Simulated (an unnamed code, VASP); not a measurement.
# Cross-check of GaSb between VASP and the unnamed code, part 2 of 2

One calculation is typed for both programs; each brings its own data sets. How far apart do they land? The cell is taken from a series of runs on this material, whose earlier steps may have relaxed, scaled, displaced or heated it; both programs get it as it stands.

VASP 6.6.1 and the unnamed code.

So far: The starting structure; VASP: zone-centre phonons, LDA.

## (2) VASP: zone-centre phonons, LDA (continued)

Level of this step: LDA; plane waves and PAW (Ga_d, Sb) (VASP).

Numbers of over 12 decimals in the logs are rounded to 6 here.

OUTCAR, selected parts (step 2):

```text
ion  position               nearest neighbor table
   1  0.000  0.000  0.000-   2 2.64   2 2.64   2 2.64   2 2.64
   2  0.750  0.750  0.750-   1 2.64   1 2.64   1 2.64   1 2.64

  LATTYP: Found a trigonal (rhomboedric) cell.
 ALAT       =     4.3053185831
 COS(alpha) =     0.4998220056

 Subroutine GETGRP returns: Found  6 space group operations
 (whereof  6 operations were pure point group operations)

The static configuration has the point symmetry C_3v.

   k-points           NKPTS =   1728   k-points in BZ     NKDIM =   1728   number of bands    NBANDS=     15

   dimension x,y,z NGX =    32 NGY =   32 NGZ =   32
   dimension x,y,z NGXF=    64 NGYF=   64 NGZF=   64

   ENCUT  =  500.0 eV  36.75 Ry    6.06 a.u.   7.85  7.85  7.85*2*pi/ulx,y,z

   NELECT =      18.0000    total number of electrons

 k-points in reciprocal lattice and weights: Points of the shifted mesh
   0.04166667  0.04166667  0.04166667       0.001
   0.04166667  0.04166667  0.12500000       0.001
   0.04166667  0.04166667  0.20833333       0.001
   0.04166667  0.04166667  0.29166667       0.001
   0.04166667  0.04166667  0.37500000       0.001
   0.04166667  0.04166667  0.45833333       0.001
   0.04166667  0.04166667  0.54166667       0.001
   0.04166667  0.04166667  0.62500000       0.001
   0.04166667  0.04166667  0.70833333       0.001
[...]
0.95833333  0.95833333  0.87500000       0.001
   0.95833333  0.95833333  0.95833333       0.001

 average (electrostatic) potential at core
       1 -66.7661       2 -88.5416

  Total       -0.3143814     -0.3143814     -0.3143814      0.0004662      0.0004662      0.0004662
  in kB       -8.9238149     -8.9238149     -8.9238149      0.0132344      0.0132344      0.0132344
  external PRESSURE =      -8.9238149 kB  Pullay stress =       0.0000000 kB

  energy-cutoff  :      500.00
  volume of cell :       56.44
      direct lattice vectors                 reciprocal lattice vectors
    -0.000541848  3.044319941  3.044319941    -0.164196451  0.164225681  0.164225681
     3.044319941 -0.000541848  3.044319941     0.164225681 -0.164196451  0.164225681
     3.044319941  3.044319941 -0.000541848     0.164225681  0.164225681 -0.164196451

 POSITION                                       TOTAL-FORCE (eV/Angst)
 -----------------------------------------------------------------------------------
      0.00019      0.00019      0.00019        -0.000201     -0.000201     -0.000201
      4.56588      4.56588      4.56588         0.000201      0.000201      0.000201
 -----------------------------------------------------------------------------------
    total drift:                               -0.000003     -0.000003     -0.000003

 Eigenvectors and eigenvalues of the dynamical matrix
 ----------------------------------------------------

   1 f  =    6.655224 THz    41.816009 2PiTHz  221.994394 cm-1    27.523785 meV
             X         Y         Z           dx          dy          dz
      0.000192  0.000192  0.000192     0.460154    0.460154    0.460154
      4.565881  4.565881  4.565881    -0.348700   -0.348700   -0.348700

   2 f  =    6.652993 THz    41.801987 2PiTHz  221.919954 cm-1    27.514555 meV
             X         Y         Z           dx          dy          dz
      0.000192  0.000192  0.000192     0.325389    0.325389   -0.650778
      4.565881  4.565881  4.565881    -0.246554   -0.246554    0.493107

   3 f  =    6.652993 THz    41.801987 2PiTHz  221.919954 cm-1    27.514555 meV
             X         Y         Z           dx          dy          dz
      0.000192  0.000192  0.000192     0.563590   -0.563590   -0.000000
      4.565881  4.565881  4.565881    -0.427044    0.427044    0.000000

   4 f/i=    0.004094 THz     0.025724 2PiTHz    0.136567 cm-1     0.016932 meV
             X         Y         Z           dx          dy          dz
      0.000192  0.000192  0.000192    -0.257157   -0.235797    0.492953
      4.565881  4.565881  4.565881    -0.339382   -0.311192    0.650574

   5 f/i=    0.004094 THz     0.025724 2PiTHz    0.136567 cm-1     0.016932 meV
             X         Y         Z           dx          dy          dz
      0.000192  0.000192  0.000192    -0.420744    0.433076   -0.012332
      4.565881  4.565881  4.565881    -0.555276    0.571552   -0.016276

   6 f/i=    0.004391 THz     0.027591 2PiTHz    0.146478 cm-1     0.018161 meV
             X         Y         Z           dx          dy          dz
      0.000192  0.000192  0.000192    -0.348700   -0.348700   -0.348700
      4.565881  4.565881  4.565881    -0.460154   -0.460154   -0.460154

 ELASTIC MODULI CONTR FROM IONIC RELAXATION (kBar)
 Direction    XX          YY          ZZ          XY          YZ          ZX
 --------------------------------------------------------------------------------
 XX          -0.0025     -0.0012     -0.0012      0.2047      0.6217      0.1083
 YY          -0.0012     -0.0025     -0.0012      0.1083      0.2047      0.6217
 ZZ          -0.0012     -0.0012     -0.0025      0.6217      0.1083      0.2047
 XY           0.2047      0.1083      0.6217   -180.8657      1.5917      1.5917
 YZ           0.6217      0.2047      0.1083      1.5917   -180.8657      1.5917
 ZX           0.1083      0.6217      0.2047      1.5917      1.5917   -180.8657
 --------------------------------------------------------------------------------
```

## (3) the unnamed code: zone-centre phonons, LDA

The unnamed code runs on its PAW soft_1 files.

The same cell, functional (in two slightly different forms), mesh and smearing now go to the unnamed code, which takes its cutoff from its data sets.

File input.yaml:

```yaml
crystal:
  lattice:
    - [-0.0005418479, 3.0443199412, 3.0443199412]
    - [3.0443199412, -0.0005418479, 3.0443199412]
    - [3.0443199412, 3.0443199412, -0.0005418479]
  atoms:
    - { symbol: Ga, position: [3.15759e-05, 3.15759e-05, 3.15759e-05] }
    - { symbol: Sb, position: [0.7499684241, 0.7499684241, 0.7499684241] }
kpoints:
  mp_grid: { grid: [12, 12, 12], shift: [0.5, 0.5, 0.5] }
hamiltonian:
  xc: lda
  pseudopotentials: { kind: paw, paw: { folder: soft_1 }, xc_functional: pbe }
scf:
  occupations: { method: gaussian, width: 0.015 }
output:
  eigenvalues: true
phonons:
  method: dfpt
```

Launch:

```console
$ dft run input.yaml --threads 4 --pin off --max-ram 10240MiB --backend cpu --events-out ev --progress --plain --runs-dir out
```

What it wrote:

```text
Engine: dft, aarch64-unknown-linux-gnu
Pseudopotentials: kind: paw
Pseudopotential: Ga, paw, valence charge 13, recommended cutoff 420 eV (normal), soft_1/Ga.paw
Pseudopotential: Sb, paw, valence charge 15, recommended cutoff 420 eV (normal), soft_1/Sb.paw
Functional definition: SPW92
  exchange = slater_x
  correlation = pw_c
Crystal: 2 atoms, lattice volume = 56.444 Å³
Basis set: ecut = 420 eV, 1067 PW (Γ), exchange–correlation on 60×60×60 points (8 copies of the dense FFT grid, shifted against one another)
Bands: 18, of which v1, the nominal top of the filled ones, is band 14 counted from 1 (13 counted from 0)
Symmetry: 6 space group operations
k-points: 468 of 1728 (irreducible under 2 space group operations, time reversal used)
Non-local potential: Ga, projectors of the file, l = 0: 2, l = 1: 2, l = 2: 3, l = 3: 1
Non-local potential: Sb, projectors of the file, l = 0: 2, l = 1: 2, l = 2: 2, l = 3: 1
PAW form: soft (Blöchl's): semilocal exchange-correlation on the pseudo side does not see the compensation charge
PAW frozen core: Ga, regenerated for the run's functional, and the local potential with it (the file was generated under x = pbe(κ = 0.804, μ = 0.219515), c = pbe(β = 0.066725))
PAW frozen core: Sb, regenerated for the run's functional, and the local potential with it (the file was generated under x = pbe(κ = 0.804, μ = 0.219515), c = pbe(β = 0.066725))
PAW one-centre angular grid: Ga, 590 points (default); XC on 64 Gauss nodes
PAW one-centre angular grid: Sb, 590 points (default); XC on 64 Gauss nodes
Initial density: superposition of atomic densities (chi_scale 0.1, normalization cell, long waves kept (reshape's long-wave potential 0.00 eV rms))
Initial wavefunctions: pseudopotential atomic-orbital guess
Functional: x = slater, c = lda
SCF iter   1: F=—  HF=-10043.246639 eV  |F-HF|=—  |Δ(HF+E_count)|=         —  Δρ=3.09e-2  dr2=4.45e-1  ethr=3.10e-3  ⟨swp⟩=5.8  Hψ=45445  notcnv=0
preconditioner: auto → none  [insulator: Δε(μ)=0.401 eV  Ē_g=14.875 eV  σ=0.015 eV  W_gap=1.00  n_scr=14 (ndim 8)  ℏωp=21.0 eV  f_vac=0.005  D(μ)=0.00/eV (n_scr^D=0)  ε∞_Penn≈3.0]
SCF iter   2: F=—  HF=-10043.132847 eV  |F-HF|=—  |Δ(HF+E_count)|=   1.14e-1  Δρ=1.37e-2  dr2=6.77e-2  ethr=1.59e-3  ⟨swp⟩=2.0  Hψ=14084  notcnv=0
SCF iter   3: F=—  HF=-10043.124714 eV  |F-HF|=—  |Δ(HF+E_count)|=   8.13e-3  Δρ=4.97e-3  dr2=1.30e-2  ethr=2.42e-4  ⟨swp⟩=3.0  Hψ=15672  notcnv=0
SCF iter   4: F=—  HF=-10043.119255 eV  |F-HF|=—  |Δ(HF+E_count)|=   5.46e-3  Δρ=8.96e-4  dr2=2.57e-4  ethr=4.63e-5  ⟨swp⟩=3.0  Hψ=16341  notcnv=0
SCF iter   5: F=—  HF=-10043.119184 eV  |F-HF|=—  |Δ(HF+E_count)|=   7.02e-5  Δρ=4.35e-4  dr2=3.44e-5  ethr=9.17e-7  ⟨swp⟩=2.0  Hψ=14472  notcnv=0
SCF iter   6: F=—  HF=-10043.119180 eV  |F-HF|=—  |Δ(HF+E_count)|=   4.62e-6  Δρ=2.11e-5  dr2=1.78e-7  ethr=1.23e-7  ⟨swp⟩=2.0  Hψ=13134  notcnv=0
SCF iter   7: F=—  HF=-10043.119180 eV  |F-HF|=—  |Δ(HF+E_count)|=   2.02e-7  Δρ=4.35e-6  dr2=6.17e-9  ethr=6.35e-10  ⟨swp⟩=2.0  Hψ=14976  notcnv=0
SCF iter   8: F=—  HF=-10043.119180 eV  |F-HF|=—  |Δ(HF+E_count)|=   1.00e-9  Δρ=8.68e-7  dr2=2.69e-10  ethr=2.20e-11  ⟨swp⟩=2.3  Hψ=13698  notcnv=0
SCF iter   9: F=-10043.119180 eV  HF=-10043.119180 eV  |F-HF|=3.64e-12  |Δ(HF+E_count)|=  1.31e-10  Δρ=1.02e-7  dr2=2.10e-12  ethr=1.00e-12  ⟨swp⟩=5.0  Hψ=46091  notcnv=0
SCF 1 converged in 9 iterations: F = -10043.119180 eV  dr2 = 2.10e-12
  greatest PAW one-centre occupation: 0.996 electrons in one spin orbital (limit 2), on the Sb atom at site 1 (counted from 0), in its partial waves of l = 2
DFPT response loops at Γ: preconditioner auto → none (the input reference at scf.mixing.eps_inf says where Resta's filter doesn't serve); β = 0.50; Broyden in place of MSR1
SCF converged after 9 iterations
Free energy (F): -10043.119180 eV
Harris-Foulkes:  -10043.119180 eV  (|F-HF|=3.64e-12)
Internal energy: -10043.119180 eV  (E = F + TS)
E sigma→0 (E₀):  -10043.119180 eV
Fermi energy:    7.827838 eV
--- Per-component energies (eV) ---
  E_band       = -262.960464
  E_kinetic    = 277.238415
  E_local      = -3369.162796  (includes V_loc(G=0)·N_el)
  E_nonlocal   = 302.778666
  E_hartree    = 1722.083612
  E_xc         = -161.321498
  E_vxc        = -147.351410  (∫ρ·V_xc dr)
  E_paw        = -6311.300566  (= ΣΔE_a)
  E_vpaw       = -770.630387  (= ΣTr[D̂ρ^β])
  E_aug_tail   = -0.000110  (compensation charges beyond the density's cutoff)
  E_ewald      = -2505.722194
  E_core_change = 2.287292  (= ΣΔE_core)
  E_smearing   = -0.000000  (= −TS)
  E_closure    = -0.000000  (closes the sum)
  Σ components = -10043.119180   (vs F -10043.119180, Δ=0.00e0)
--- Band table (eV; the first three rows and the last of 468) ---
  k-point 0: bands = [... 10 lower, -3.9329, 7.0088, 7.6486, 7.6486, 8.1788, 10.5019, 10.5019, 10.5078]
  k-point 1: bands = [... 10 lower, -3.8365, 5.9946, 7.2845, 7.5896, 8.7259, 10.5955, 10.6218, 11.0542]
  k-point 2: bands = [... 10 lower, -3.6012, 4.6530, 6.9183, 7.3346, 8.7686, 10.9310, 11.1126, 11.9144]
  k-point 467: bands = [... 10 lower, -2.2949, 1.2295, 6.3102, 6.4736, 8.2133, 11.3738, 11.5096, 14.1203]
--- Phonons (Γ-DFPT): 2 representative perturbations + reference, on 468 of 1728 k-points (Σ response iterations 6) ---
  k mesh reduced under 2 symmetry operations, with k and −k counted as one. Each operation leaves every solved perturbation unchanged. A smaller set is not used because it would not reduce the number of displacements times k-points to solve
  ASR residual: 1.835e-4 → 0.000e0 eV/Å²; symmetrization residual: 4.741e-6 eV/Å²
  ASR residual per site (eV/Å²): 1.83e-4 2.28e-5
  Γ frequencies (cm⁻¹): 0.00 0.00 0.00 220.24 220.24 220.36
  non-analytic LO–TO correction: not included (Born effective charges unavailable; polar crystals: no LO–TO splitting at Γ)
```

The job ended after 30 s (4 threads of Arm Neoverse V2, shared host; peak memory 1.5 GiB).

The column dr2 measures how far the density is from self-consistency, as an energy; F and HF (Harris–Foulkes) agree once it is small.

## (4) Differences

Known differences besides the potentials themselves: the data sets hold 28 valence electrons in the unnamed code (on its PAW soft_1 files) and 18 in VASP; the cutoff is 420 eV in the unnamed code and 500 eV in VASP; VASP's log shows a relativistic correction to its local exchange, the unnamed code's none. Total energies have different zeros and are not compared.

Both answers:

| quantity | unnamed code | VASP | difference |
| --- | --- | --- | --- |
| optical mode 1 to 3 (cm⁻¹) | 220.2 | 221.9 | -0.76 % |

Modes are paired by rising frequency, not by their patterns, so a pair may set unlike modes beside each other; they are those without the splitting of longitudinal modes.

## (5) Results

```json
{"r.m.s. difference of the optical zone-centre modes, each program's sorted by frequency (zone-centre phonons, LDA)": "1.7 cm⁻¹", "difference in optical mode 1 to 3 (zone-centre phonons, LDA)": "-0.8 %"}
```

What this shows: The r.m.s. difference of the optical zone-centre modes, each program's sorted by frequency is 1.7 cm⁻¹ (zone-centre phonons, LDA). The data sets hold unlike numbers of valence electrons (28 in the unnamed code and 18 in VASP), so part of the differences may come from the potentials. Among the rows given in per cent, the largest difference of the zone-centre phonons, LDA pair is in optical mode 1 to 3, -0.8 %. Such differences can come from data sets, numerical settings and the points named under the comparisons, not from the functional's error against experiment.

[Lines on the potential files, build, host, timing and source positions are cut from VASP's logs without a mark.]

[Logs are printed without paths, hosts, clocks, repeated set-up lines and the standing remarks that a program may print on its own settings, such as how far it seeks lower states.]

[Hosts, paths, dates, database ids (printed as entryN), source tags and the programs' standing remarks are cut or masked in the printed files.]

[VASP runs that did not converge can be left out without a line of their own.]
